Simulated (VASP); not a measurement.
# YB6 (Pm-3m) in VASP: a series of runs, part 2 of 2

VASP 6.6.1. The steps go on from the part before.

### Step 3. Single point, PBEsol

This run uses another cell than the first one, of 9.54 Å³/atom.

The input, INCAR:

```
SYSTEM = YB6
  PREC = Accurate
  ENCUT = 520
  EDIFF = 1E-7
  ISMEAR = 1
  SIGMA = 0.1
  LREAL = .FALSE.
  LASPH = .TRUE.
  NELM = 100
  ALGO = Normal
  ISIF = 2
  LWAVE = .FALSE.
  LCHARG = .TRUE.
  GGA = PS
  LELF = .TRUE.
  LVHAR = .TRUE.
  NBANDS = 24
```

The input, KPOINTS:

```
regular mesh
0
G
  7 7 7
  0 0 0
```

The input, POSCAR:

```
YB6
1.0
    4.0574121047      0.0000000000      0.0000000000
    0.0000000000      4.0574121047      0.0000000000
    0.0000000000      0.0000000000      4.0574121047
Y B
1 6
Direct
    0.0000000000      0.0000000000      0.0000000000
    0.2070000000      0.5000000000      0.5000000000
    0.5000000000      0.2070000000      0.5000000000
    0.7930000000      0.5000000000      0.5000000000
    0.5000000000      0.7930000000      0.5000000000
    0.5000000000      0.5000000000      0.2070000000
    0.5000000000      0.5000000000      0.7930000000
```

Potentials or basis: VASP PAW PBE potentials, release 64 (Y_sv, B).

Run with:

```
$ cat potpaw_PBE.64/Y_sv/POTCAR potpaw_PBE.64/B/POTCAR > POTCAR
$ mpirun -np 1 vasp_std > vasp.out
```

OUTCAR:

```text
SYSTEM = YB6
   PREC = Accurate
   ENCUT = 520
   EDIFF = 1E-7
   ISMEAR = 1
   LREAL = .FALSE.
   LASPH = .TRUE.
   NELM = 100
   ISIF = 2
   GGA = PS

 ion  position               nearest neighbor table
   1  0.000  0.000  0.000-   2 2.99   3 2.99   4 2.99   5 2.99   6 2.99   7 2.99   2 2.99   3 2.99
                             4 2.99   5 2.99   2 2.99   4 2.99   6 2.99   7 2.99   2 2.99   4 2.99
   2  0.207  0.500  0.500-   4 1.68   3 1.68   5 1.68   6 1.68   7 1.68   1 2.99   1 2.99   1 2.99
                             1 2.99
   3  0.500  0.207  0.500-   5 1.68   4 1.68   2 1.68   6 1.68   7 1.68   1 2.99   1 2.99   1 2.99
                             1 2.99
   4  0.793  0.500  0.500-   2 1.68   3 1.68   5 1.68   6 1.68   7 1.68   1 2.99   1 2.99   1 2.99
                             1 2.99
   5  0.500  0.793  0.500-   3 1.68   2 1.68   4 1.68   6 1.68   7 1.68   1 2.99   1 2.99   1 2.99
                             1 2.99
   6  0.500  0.500  0.207-   7 1.68   3 1.68   4 1.68   5 1.68   2 1.68   1 2.99   1 2.99   1 2.99
                             1 2.99
   7  0.500  0.500  0.793-   6 1.68   3 1.68   4 1.68   5 1.68   2 1.68   1 2.99   1 2.99   1 2.99
                             1 2.99

  LATTYP: Found a simple cubic cell.
 ALAT       =     4.0574121047

  Lattice vectors:

 A1 = (   4.0574121047,   0.0000000000,   0.0000000000)
[... 192 lines left out ...]
      1     -37.3780      2.00000
      2     -17.3341      2.00000
      3     -17.3341      2.00000
      4     -17.3341      2.00000
      5     -10.0660      2.00000
      6      -2.2700      2.00000
[... 529 lines left out ...]
     23      13.0202      0.00000
     24      13.0202      0.00000

------------------------ aborting loop because EDIFF is reached ----------------------------------------

  FORCE on cell =-STRESS in cart. coord.  units (eV):
  Direction    XX          YY          ZZ          XY          YZ          ZX
  --------------------------------------------------------------------------------------
  -------------------------------------------------------------------------------------
  Total        2.4437924      2.4437924      2.4437924     -0.0000000      0.0000000     -0.0000000
  in kB       58.6175321     58.6175321     58.6175321     -0.0000000      0.0000000     -0.0000000
  external PRESSURE =      58.6175321 kB  Pullay stress =       0.0000000 kB

 VOLUME and BASIS-vectors are now :
 -----------------------------------------------------------------------------
  energy-cutoff  :      520.00
  volume of cell :       66.80
      direct lattice vectors                 reciprocal lattice vectors
     4.057412105  0.000000000  0.000000000     0.246462517  0.000000000  0.000000000
     0.000000000  4.057412105  0.000000000     0.000000000  0.246462517  0.000000000
     0.000000000  0.000000000  4.057412105     0.000000000  0.000000000  0.246462517

 POSITION                                       TOTAL-FORCE (eV/Angst)
 -----------------------------------------------------------------------------------
      0.00000      0.00000      0.00000         0.000000     -0.000000      0.000000
      0.83988      2.02871      2.02871        -2.609296     -0.000000      0.000000
      2.02871      0.83988      2.02871         0.000000     -2.609296      0.000000
      3.21753      2.02871      2.02871         2.609296     -0.000000     -0.000000
      2.02871      3.21753      2.02871        -0.000000      2.609296     -0.000000
      2.02871      2.02871      0.83988         0.000000     -0.000000     -2.609296
      2.02871      2.02871      3.21753        -0.000000      0.000000      2.609296
 -----------------------------------------------------------------------------------
    total drift:                                0.000000     -0.000000     -0.000000

  FREE ENERGIE OF THE ION-ELECTRON SYSTEM (eV)
  ---------------------------------------------------
  free  energy   TOTEN  =       -51.5595740446 eV

  energy  without entropy=      -51.5556701105  energy(sigma->0) =      -51.55827273
```

OSZICAR:

```text
N       E                     dE             d eps       ncg     rms          rms(c)
DAV:   1     0.770691969114E+02    0.77069E+02   -0.13811E+04   960   0.113E+03
DAV:   2    -0.559634632271E+02   -0.13303E+03   -0.12797E+03  1280   0.246E+02
DAV:   3    -0.609523813360E+02   -0.49889E+01   -0.49545E+01  1488   0.383E+01
DAV:   4    -0.610155302606E+02   -0.63149E-01   -0.63097E-01  1256   0.393E+00
DAV:   5    -0.610168687463E+02   -0.13385E-02   -0.13384E-02  1376   0.469E-01    0.157E+01
DAV:   6    -0.524468115801E+02    0.85701E+01   -0.95928E+00  1096   0.184E+01    0.130E+01
DAV:   7    -0.515960840445E+02    0.85073E+00   -0.54326E+00  1248   0.111E+01    0.124E+01
DAV:   8    -0.517237320361E+02   -0.12765E+00   -0.15747E+00  1072   0.641E+00    0.239E+00
DAV:   9    -0.515703179412E+02    0.15341E+00   -0.55152E-01  1032   0.395E+00    0.718E-01
DAV:  10    -0.515613379600E+02    0.89800E-02   -0.36845E-02  1192   0.103E+00    0.127E+00
DAV:  11    -0.515598089346E+02    0.15290E-02   -0.48545E-03  1144   0.394E-01    0.240E-01
DAV:  12    -0.515596095942E+02    0.19934E-03   -0.17463E-03  1208   0.218E-01    0.395E-02
DAV:  13    -0.515595790403E+02    0.30554E-04   -0.17474E-04  1112   0.714E-02    0.400E-02
DAV:  14    -0.515595746317E+02    0.44086E-05   -0.10414E-05  1184   0.181E-02    0.477E-03
DAV:  15    -0.515595739882E+02    0.64348E-06   -0.25507E-06  1112   0.897E-03    0.112E-02
DAV:  16    -0.515595740446E+02   -0.56409E-07   -0.29616E-07  1152   0.328E-03
   1 F= -.51559574E+02 E0= -.51558273E+02  d E =-.390393E-02
```

stdout:

```text
POSCAR found type information on POSCAR Y B
 POSCAR found :  2 types and       7 ions
 scaLAPACK will be used
 -----------------------------------------------------------------------------
|                                                                             |
|                                                                             |
|     You enforced a specific xc type in the INCAR file but a different       |
|     I HOPE YOU KNOW WHAT YOU ARE DOING!                                     |
|                                                                             |
 -----------------------------------------------------------------------------

 LDA part: xc-table for (Slater+PW92), standard interpolation
 POSCAR, INCAR and KPOINTS ok, starting setup
 FFT: planning ... GRIDC
 FFT: planning ... GRID_SOFT
 FFT: planning ... GRID
 WAVECAR not read
 entering main loop
```

Wall time 56 s (1 thread of Intel Xeon 8259CL, shared host); peak memory 0.19 GiB.

What came out:

```yaml
Free_energy: -51.5596 eV
Pressure: 5.9 GPa
Largest_force: 2.609 eV/Å
Band_gap_on_the_k_mesh: zero (an odd number of electrons rules out a gap without spin polarisation)
```

Forces in eV/Å, atoms in the order of the input:
```
Y    0.000  0.000  0.000
B   -2.609  0.000  0.000
B    0.000 -2.609  0.000
B    2.609  0.000  0.000
B    0.000  2.609  0.000
B    0.000  0.000 -2.609
B    0.000  0.000  2.609
```

Levels at points of the mesh, in eV from the Fermi level:
| k point | band 11 | band 12 | band 13 | band 14 | band 15 | band 16 | band 17 | band 18 |
| --- | --- | --- | --- | --- | --- | --- | --- | --- |
| (0.00, 0.00, 0.00) | -6.90 | -2.42 | -2.42 | -2.42 | 1.05 | 1.05 | 1.35 | 1.35 |

Caveat: the cell stands under pressure; the PAW data sets were made with another functional, which shifts forces and pressure a little.

### Step 4. Single point, PBEsol

This run uses another cell than the first one, of 9.74 Å³/atom.

The input, INCAR:

```
PREC = Accurate ; ENCUT = 520
EDIFF = 1E-6 ; ISMEAR = 1
SIGMA = 0.1 ; LREAL = F
LASPH = T ; NELM = 100
ALGO = Normal ; ISIF = 2
LWAVE = F ; LCHARG = T
GGA = PS ; LELF = T
LVHAR = T ; NBANDS = 24
```

The input, KPOINTS:

```
Automatic mesh
0
Gamma
  7 7 7
```

POSCAR: that of step 3 with these lines changed.

```diff
@@ -2,5 +2,5 @@
 1.0
-    4.0574121047      0.0000000000      0.0000000000
-    0.0000000000      4.0574121047      0.0000000000
-    0.0000000000      0.0000000000      4.0574121047
+    4.0853951414      0.0000000000      0.0000000000
+    0.0000000000      4.0853951414      0.0000000000
+    0.0000000000      0.0000000000      4.0853951414
 Y B
```

Run with:

```
$ cat potpaw_PBE.64/Y_sv/POTCAR potpaw_PBE.64/B/POTCAR > POTCAR
$ mpirun -np 1 vasp_std > vasp.out
```

Run time: 48 s. Hardware: 1 thread of Intel Xeon 8259CL, shared host; peak memory 0.19 GiB.

The run converged. Its results:

* Free energy: -51.5942 eV
* Pressure: 2.0 GPa
* Largest force: 2.412 eV/Å
* Band gap on the k mesh: zero (an odd number of electrons rules out a gap without spin polarisation)

Forces on the atoms (eV/Å):
```
Y    0.000  0.000  0.000
B   -2.412  0.000  0.000
B    0.000 -2.412  0.000
B    2.412  0.000  0.000
B    0.000  2.412  0.000
B    0.000  0.000 -2.412
B    0.000  0.000  2.412
```

Levels at points of the mesh, in eV from the Fermi level:
```
           k point  band 12  band 13  band 14  band 15  band 16  band 17
(0.00, 0.00, 0.00)    -2.39    -2.39    -2.39     1.01     1.01     1.34
```

Caveat: the PAW data sets were made with another functional, which shifts forces and pressure a little.

### Step 5. Single point, PBEsol

This run uses another cell than the first one, of 9.94 Å³/atom.

The input, INCAR:

```
  ALGO = Normal
  EDIFF = 1E-6
  ENCUT = 520
  GGA = PS
  ISIF = 2
  ISMEAR = 1
  LASPH = T
  LCHARG = T
  LELF = T
  LREAL = F
  LVHAR = T
  LWAVE = F
  NBANDS = 24
  NELM = 60
  PREC = Accurate
  SIGMA = 0.1
```

The input, KPOINTS:

```
k-points
0
Gamma
  7 7 7
```

POSCAR: that of step 4 with these lines changed.

```diff
@@ -2,5 +2,5 @@
 1.0
-    4.0853951414      0.0000000000      0.0000000000
-    0.0000000000      4.0853951414      0.0000000000
-    0.0000000000      0.0000000000      4.0853951414
+    4.1130000000      0.0000000000      0.0000000000
+    0.0000000000      4.1130000000      0.0000000000
+    0.0000000000      0.0000000000      4.1130000000
 Y B
```

Run with:

```
$ cat potpaw_PBE.64/Y_sv/POTCAR potpaw_PBE.64/B/POTCAR > POTCAR
$ mpirun -np 1 vasp_std > vasp.out
```

Wall time 53 s (1 thread of Intel Xeon 8259CL, shared host); peak memory 0.2 GiB.

It converged, with:

```yaml
Free_energy: -51.5962 eV
Pressure: -1.6 GPa
Largest_force: 2.225 eV/Å
Band_gap_on_the_k_mesh: zero (an odd number of electrons rules out a gap without spin polarisation)
```

Forces in eV/Å, atoms in the order of the input:
```
Y    0.000  0.000  0.000
B   -2.225  0.000  0.000
B    0.000 -2.225  0.000
B    2.225  0.000  0.000
B    0.000  2.225  0.000
B    0.000  0.000 -2.225
B    0.000  0.000  2.225
```

Levels at points of the mesh, in eV from the Fermi level:
```csv
k point,band 10,band 11,band 12,band 13,band 14,band 15,band 16,band 17,band 18,band 19
"(0.00, 0.00, 0.00)",-6.80,-6.80,-2.36,-2.36,-2.36,0.97,0.97,1.34,1.34,1.34
```

Caveat: the PAW data sets were made with another functional, which shifts forces and pressure a little.

### Step 6. The runs side by side

| cell | gap on the mesh (eV) | pressure (GPa) | largest force (eV/Å) |
| --- | --- | --- | --- |
| a = 4.029 Å, 7 atoms | none | 10.1 | 2.82 |
| a = 4.057 Å, 7 atoms | none | 5.9 | 2.61 |
| a = 4.085 Å, 7 atoms | none | 2.0 | 2.41 |
| a = 4.113 Å, 7 atoms | none | -1.6 | 2.23 |

Alike in all rows: task single point; level PBEsol; potentials or basis VASP PAW PBE potentials, release 64 (Y_sv, B); no spin polarisation; k mesh 7 × 7 × 7; cutoff (eV) 520; smearing methfessel-paxton 0.1 eV.

Caveats: the PAW data sets were made with another functional, which shifts forces and pressure a little; the cell stands under pressure (at least some runs).

Absolute energies hang on the potentials; compare differences alone.
